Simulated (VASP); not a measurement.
# GdGa2 (P6/mmm) in VASP: single point with r2SCAN+D4

Aim: the single point of GdGa2 with r2SCAN+D4.

Program: VASP 6.6.1. These are calculated values, not measurements. Logs are shortened: lines on timing, memory, paths and dates and some standing lists are left out, and cuts for length are marked.

## Step 1: The cell of the first run

It takes space group P6/mmm (No. 191, hexagonal). The conventional cell has a = 4.223 Å, b = 4.223 Å, c = 4.137 Å, α = 90.00°, β = 90.00°, γ = 120.00°. Within 4.3 Å of Gd (site symmetry 6/mmm) lie 12 Ga at 3.20 Å and 8 Gd at 4.14 to 4.22 Å. Within 3.2 Å of Ga (site symmetry -6m2) lie 3 Ga at 2.44 Å and 6 Gd at 3.20 Å.

## Step 2: Single point, r2SCAN+D4, collinear spin, ferromagnetic start

The input, POSCAR:

```
GdGa2
1.0
    4.2230000000      0.0000000000      0.0000000000
   -2.1115000000      3.6572252802      0.0000000000
    0.0000000000      0.0000000000      4.1370000000
Gd Ga
1 2
Direct
    0.0000000000      0.0000000000      0.0000000000
    0.3333333333      0.6666666667      0.5000000000
    0.6666666667      0.3333333333      0.5000000000
```

The input, INCAR.step1:

```
SYSTEM = GdGa2
ALGO = Normal
EDIFF = 1E-5
ENCUT = 800
GGA = PE
GGA_COMPAT = .False.
ISMEAR = -1
ISPIN = 2
LASPH = .True.
LCHARG = .False.
LMAXMIX = 6
LREAL = .False.
LWAVE = .True.
MAGMOM = 4.9 0 0
NBANDS = 33
NELM = 200
PREC = Accurate
SIGMA = 0.1
```

The input, INCAR.step2:

```
SYSTEM = GdGa2
ALGO = Normal
EDIFF = 1E-6
ENCUT = 800
GGA_COMPAT = .False.
ISIF = 2
ISMEAR = -1
ISPIN = 2
ISTART = 1
IVDW = 13
LASPH = .True.
LCHARG = .True.
LELF = .True.
LMAXMIX = 6
LMIXTAU = .True.
LORBIT = 11
LREAL = .False.
LVHAR = .True.
LWAVE = .False.
MAGMOM = 4.9 0 0
METAGGA = R2SCAN
NBANDS = 33
NELM = 200
PREC = Accurate
SIGMA = 0.1
VDW_A1 = 0.51559235
VDW_A2 = 5.77342911
VDW_S6 = 1.0
VDW_S8 = 0.6018749
```

The input, KPOINTS:

```
k-points
0
Gamma
  4 4 3
  0 0 0
```

Potentials or basis: VASP PAW PBE potentials, release 64 (Gd, Ga_d).

Launch:

```sh
> cat potpaw_PBE.64/Gd/POTCAR potpaw_PBE.64/Ga_d/POTCAR > POTCAR
> cp INCAR.step1 INCAR
> mpirun -np 1 vasp_std > vasp.out
> cp INCAR.step2 INCAR
> mpirun -np 1 vasp_std > vasp.out
```

OUTCAR:

```text
SYSTEM = GdGa2
   EDIFF = 1E-6
   ENCUT = 800
   ISIF = 2
   ISMEAR = -1
   ISPIN = 2
   ISTART = 1
   IVDW = 13
   LASPH = .True.
   LORBIT = 11
   LREAL = .False.
   METAGGA = R2SCAN
   NELM = 200
   PREC = Accurate

 ion  position               nearest neighbor table
   1  0.000  0.000  0.000-   2 3.20   3 3.20   2 3.20   3 3.20   3 3.20   3 3.20   2 3.20   2 3.20
                             3 3.20   3 3.20   2 3.20   2 3.20
   2  0.333  0.667  0.500-   3 2.44   3 2.44   3 2.44   1 3.20   1 3.20   1 3.20   1 3.20   1 3.20
                             1 3.20
   3  0.667  0.333  0.500-   2 2.44   2 2.44   2 2.44   1 3.20   1 3.20   1 3.20   1 3.20   1 3.20
                             1 3.20

  LATTYP: Found a hexagonal cell.
 ALAT       =     4.2230000000
 C/A-ratio  =     0.9796353303

  Lattice vectors:

 A1 = (   4.2230000000,   0.0000000000,   0.0000000000)
 A2 = (  -2.1115000000,   3.6572252802,   0.0000000000)
 A3 = (   0.0000000000,   0.0000000000,   4.1370000000)

Analysis of symmetry for initial positions (statically):
=====================================================================
 Subroutine PRICEL returns:
 Original cell was already a primitive cell.

 Routine SETGRP: Setting up the symmetry group for a
 hexagonal supercell.

 Subroutine GETGRP returns: Found 24 space group operations
 (whereof 24 operations were pure point group operations)
 out of a pool of 24 trial point group operations.

The static configuration has the point symmetry D_6h.

Analysis of symmetry for dynamics (positions and initial velocities):
=====================================================================
 Subroutine PRICEL returns:
 Original cell was already a primitive cell.

 Routine SETGRP: Setting up the symmetry group for a
 hexagonal supercell.

 Subroutine GETGRP returns: Found 24 space group operations
 (whereof 24 operations were pure point group operations)
 out of a pool of 24 trial point group operations.

The dynamic configuration has the point symmetry D_6h.

Analysis of structural, dynamic, and magnetic symmetry:
=====================================================================
 Subroutine PRICEL returns:
 Original cell was already a primitive cell.

 Routine SETGRP: Setting up the symmetry group for a
 hexagonal supercell.

 Subroutine GETGRP returns: Found 24 space group operations
 (whereof 24 operations were pure point group operations)
 out of a pool of 24 trial point group operations.

The overall configuration has the point symmetry D_6h.

 Subroutine INISYM returns: Found 24 space group operations
 (whereof 24 operations are pure point group operations),
 and found     1 'primitive' translations

----------------------------------------------------------------------------------------

                                     Primitive cell

  volume of cell :      63.8937

  direct lattice vectors                    reciprocal lattice vectors
     4.223000000  0.000000000  0.000000000     0.236798484  0.136715669  0.000000000
    -2.111500000  3.657225280  0.000000000     0.000000000  0.273431338  0.000000000
     0.000000000  0.000000000  4.137000000     0.000000000  0.000000000  0.241721054

  length of vectors
     4.223000000  4.223000000  4.137000000     0.273431338  0.273431338  0.241721054

  position of ions in fractional coordinates (direct lattice)
     0.000000000  0.000000000  0.000000000
     0.333333333  0.666666667  0.500000000
     0.666666667  0.333333333  0.500000000

  ion indices of the primitive-cell ions
   primitive index   ion index
                 1           1
                 2           2
                 3           3

----------------------------------------------------------------------------------------

 KPOINTS: k-points

Automatic generation of k-mesh.
 Grid dimensions read from file:
 generate k-points for:    4    4    3

 Generating k-lattice:

  Cartesian coordinates                     Fractional coordinates (reciprocal lattice)
     0.059199621  0.034178917  0.000000000     0.250000000  0.000000000  0.000000000
     0.000000000  0.068357834  0.000000000     0.000000000  0.250000000  0.000000000
     0.000000000  0.000000000  0.080573685     0.000000000  0.000000000  0.333333333

  Length of vectors
     0.068357834  0.068357834  0.080573685

  Shift w.r.t. Gamma in fractional coordinates (k-lattice)
     0.000000000  0.000000000  0.000000000

 Subroutine IBZKPT returns following result:
 ===========================================

 Found      8 irreducible k-points:

 Following reciprocal coordinates:
            Coordinates               Weight
  0.000000  0.000000  0.000000      1.000000
  0.250000 -0.000000  0.000000      6.000000
  0.500000 -0.000000  0.000000      3.000000
  0.250000  0.250000  0.000000      6.000000
  0.000000  0.000000  0.333333      2.000000
  0.250000 -0.000000  0.333333     12.000000
  0.500000 -0.000000  0.333333      6.000000
  0.250000  0.250000  0.333333     12.000000
   k-points           NKPTS =      8   k-points in BZ     NKDIM =      8   number of bands    NBANDS=     33
   number of dos      NEDOS =    301   number of ions     NIONS =      3
   total plane-waves  NPLWV =  64000
   dimension x,y,z NGX =    40 NGY =   40 NGZ =   40
   dimension x,y,z NGXF=    80 NGYF=   80 NGZF=   80
   ions per type =               1   2
   NGX,Y,Z   is equivalent  to a cutoff of  15.75, 15.75, 16.07 a.u.
   NGXF,Y,Z  is equivalent  to a cutoff of  31.49, 31.49, 32.15 a.u.
 SYSTEM =  GdGa2
   PREC   = accura    normal or accurate (medium, high low for compatibility)
   ISTART =      1    job   : 0-new  1-cont  2-samecut
   ICHARG =      0    charge: 1-file 2-atom 10-const
   ISPIN  =      2    spin polarized calculation?
   LNONCOLLINEAR =      F non collinear calculations
   LSORBIT =      F    spin-orbit coupling
   LASPH  =      T    aspherical Exc in radial PAW
   ENCUT  =  800.0 eV  58.80 Ry    7.67 a.u.   9.74  9.74  9.54*2*pi/ulx,y,z
   NELM   =    200;   NELMIN=  2; NELMDL=  0     # of ELM steps
   EDIFF  = 0.1E-05   stopping-criterion for ELM
   LREAL  =      F    real-space projection
   EDIFFG = 0.1E-04   stopping-criterion for IOM
   NSW    =      0    number of steps for IOM
   IBRION =     -1    ionic relax: 0-MD 1-quasi-New 2-CG
   NFREE  =      0    steps in history (QN), initial steepest desc. (CG)
   ISIF   =      2    stress and relaxation
   ISYM   =      2    0-nonsym 1-usesym 2-fastsym
   POTIM  = 0.5000    time-step for ionic-motion
   TEBEG  =    0.0;   TEEND  =   0.0 temperature during run
   PSTRESS=    0.0 pullay stress
   NELECT =      44.0000    total number of electrons
   NUPDOWN=      -1.0000    fix difference up-down
   EMIN   =  10.00;   EMAX   =-10.00  energy-range for DOS
   EFERMI =   0.00;   METHOD = LEGACY
   ISMEAR =    -1;   SIGMA  =   0.10  broadening in eV -4-tet -1-fermi 0-gaus
   EFERMI_NEDOS =   21; number of points for ismear=-14 and -15
   IALGO  =     38    algorithm
   IMIX   =      4    mixing-type and parameters
     AMIX     =   0.40;   BMIX     =  1.00
     AMIX_MAG =   1.60;   BMIX_MAG =  1.00
  volume/ion in A,a.u.               =      21.30       143.73
  Fermi-wavevector in a.u.,A,eV,Ry     =   1.445683  2.731944 28.436151  2.089998
  Thomas-Fermi vector in A             =   2.563837
   LORBIT       =     11    0 simple, 1 ext, 2 COOP (PROOUT), +10 PAW based schemes
   METAGGA = R2SCAN    functional components
   LHFCALC =     F    Hartree Fock is set to
   AEXX    =    0.0000 exact exchange contribution
   IVDW    =    13    specifies the selected vdW correction
   LEPSILON=     F    determine dielectric tensor
   LRPA    =     F    only Hartree local field effects (RPA)
 spin polarized calculation
  energy-cutoff  :      800.00
  volume of cell :       63.89
 maximum number of plane-waves:      3343
 NGX is ok and might be reduce to    40
   NGX = 19   NGY = 19   NGZ = 19

 number of electron      43.9999998 magnetization       7.2433270

 Free energy of the ion-electron system (eV)
  ---------------------------------------------------
  ext. energy  EPLUGINS =         0.00000000
  ---------------------------------------------------
  free energy    TOTEN  =       -66.11698429 eV

  energy without entropy =      -66.06977486  energy(sigma->0) =      -66.09337957

 E-fermi :   4.6238     XC(G=0): -11.8860

 val. band max:        4.6235973666   @ k =   0.0000   0.0000   0.3333
 cond. band min:       4.6687751600   @ k =   0.0000   0.0000   0.0000
 fundamental gap:      0.0451777934
 Fermi energy:         4.6237564380

 spin component 1

 k-point     1 :       0.0000    0.0000    0.0000
  band No.  band energies     occupation
      1     -42.3752      1.00000
      2     -19.0582      1.00000
      3     -18.9658      1.00000
      4     -18.9658      1.00000
      5     -10.5822      1.00000
      6     -10.4949      1.00000
[... 25 lines left out ...]
     32       9.6813      0.00000
     33       9.8169      0.00000
[... 220 lines left out ...]
      2     -19.1272      1.00000
      3     -19.0543      1.00000
      4     -19.0094      1.00000
      5     -10.7564      1.00000
      6     -10.5900      1.00000
[... 25 lines left out ...]
     32      10.7076      0.00000
     33      11.8939      0.00000
 Fermi energy:         4.6237564380

 spin component 2

 k-point     1 :       0.0000    0.0000    0.0000
  band No.  band energies     occupation
      1     -38.5556      1.00000
      2     -16.4099      1.00000
      3     -16.3164      1.00000
      4     -16.3164      1.00000
      5     -10.5853      1.00000
      6     -10.5062      1.00000
[... 25 lines left out ...]
     32      10.6735      0.00000
     33      10.7477      0.00000
[... 221 lines left out ...]
      3     -16.4413      1.00000
      4     -16.3779      1.00000
      5     -10.7641      1.00000
      6     -10.6002      1.00000
[... 25 lines left out ...]
     32      11.7768      0.00000
     33      12.6477      0.00000

------------------------ aborting loop because EDIFF is reached ----------------------------------------

  DFT-D4 for vdW energy calculation

  Edisp (eV):   -0.42543

  FORCE on cell =-STRESS in cart. coord.  units (eV):
  Direction    XX          YY          ZZ          XY          YZ          ZX
  --------------------------------------------------------------------------------------
  -------------------------------------------------------------------------------------
  Total      -0.97019    -0.97019     0.01537     0.00000     0.00000     0.00000
  in kB     -24.32824   -24.32824     0.38543     0.00000     0.00000     0.00000
  external pressure =      -16.09 kB  Pullay stress =        0.00 kB

 VOLUME and BASIS-vectors are now :
 -----------------------------------------------------------------------------
  energy-cutoff  :      800.00
  volume of cell :       63.89
      direct lattice vectors                 reciprocal lattice vectors
     4.223000000  0.000000000  0.000000000     0.236798484  0.136715669  0.000000000
    -2.111500000  3.657225280  0.000000000     0.000000000  0.273431338  0.000000000
     0.000000000  0.000000000  4.137000000     0.000000000  0.000000000  0.241721054

 POSITION                                       TOTAL-FORCE (eV/Angst)
 -----------------------------------------------------------------------------------
      0.00000      0.00000      0.00000        -0.000000      0.000000      0.000000
     -0.00000      2.43815      2.06850        -0.000000      0.000000      0.000000
      2.11150      1.21908      2.06850         0.000000     -0.000000      0.000000
 -----------------------------------------------------------------------------------
    total drift:                               -0.000000      0.000000      0.000000

  FREE ENERGIE OF THE ION-ELECTRON SYSTEM (eV)
  ---------------------------------------------------
  free  energy   TOTEN  =       -66.5424173993 eV

  energy  without entropy=      -66.4952079632  energy(sigma->0) =      -66.51881268

 total charge

# of ion       s       p       d       f       tot
--------------------------------------------------
    1        2.024   5.636   0.545   6.956  15.161
    2        0.867   0.948   9.947   0.000  11.761
    3        0.867   0.948   9.947   0.000  11.761
--------------------------------------------------
tot          3.757   7.532  20.438   6.956  38.683

 magnetization (x)

# of ion       s       p       d       f       tot
--------------------------------------------------
    1       -0.013  -0.135   0.142   6.874   6.868
    2       -0.013  -0.031   0.005   0.000  -0.040
    3       -0.013  -0.031   0.005   0.000  -0.040
--------------------------------------------------
tot         -0.039  -0.197   0.152   6.874   6.789
```

Wall time 11 min (1 thread of Intel Xeon Platinum 8488C (Sapphire Rapids), shared host); peak memory 0.34 GiB.

Results:

```
Free energy                                           : -66.5424 eV
Pressure                                              : -1.6 GPa
Net moment                                            : 7.24 μB per cell
Site moments                                          : Gd +6.87; Ga -0.04 μB
Valence electrons inside the program's atomic spheres : Gd 15.16; Ga 11.76
Dispersion energy per atom                            : -0.142 eV
```

Stress tensor (GPa, compression positive):
```
-2.43  0.00  0.00
 0.00 -2.43  0.00
 0.00  0.00  0.04
```

Levels at points of the mesh, in eV from the Fermi level:
Spin up:
```csv
k point,band 21,band 22,band 23,band 24,band 25,band 26,band 27,band 28,band 29,band 30
"(0.00, 0.00, 0.00)",-5.48,-5.46,-1.00,-1.00,-0.49,0.05,1.38,3.01,3.01,4.13
"(0.50, 0.00, 0.00)",-5.47,-5.47,-5.46,-1.25,-1.10,-0.76,2.57,3.54,3.76,3.85
```
Spin down:
| k point | band 15 | band 16 | band 17 | band 18 | band 19 | band 20 | band 21 | band 22 |
| --- | --- | --- | --- | --- | --- | --- | --- | --- |
| (0.00, 0.00, 0.00) | -10.13 | -0.78 | -0.78 | -0.17 | 0.46 | 0.68 | 1.52 | 1.52 |
| (0.50, 0.00, 0.00) | -7.46 | -6.66 | -1.37 | -0.43 | -0.36 | 1.38 | 1.58 | 1.64 |

Caveat: the k points lie up to 0.51 Å⁻¹ apart; the PAW data sets were made with another functional, which shifts forces and pressure a little; spin-orbit coupling is left out, which moves the levels of the heavy elements; semilocal functionals describe open f shells poorly, which spoils levels, moments and volumes.
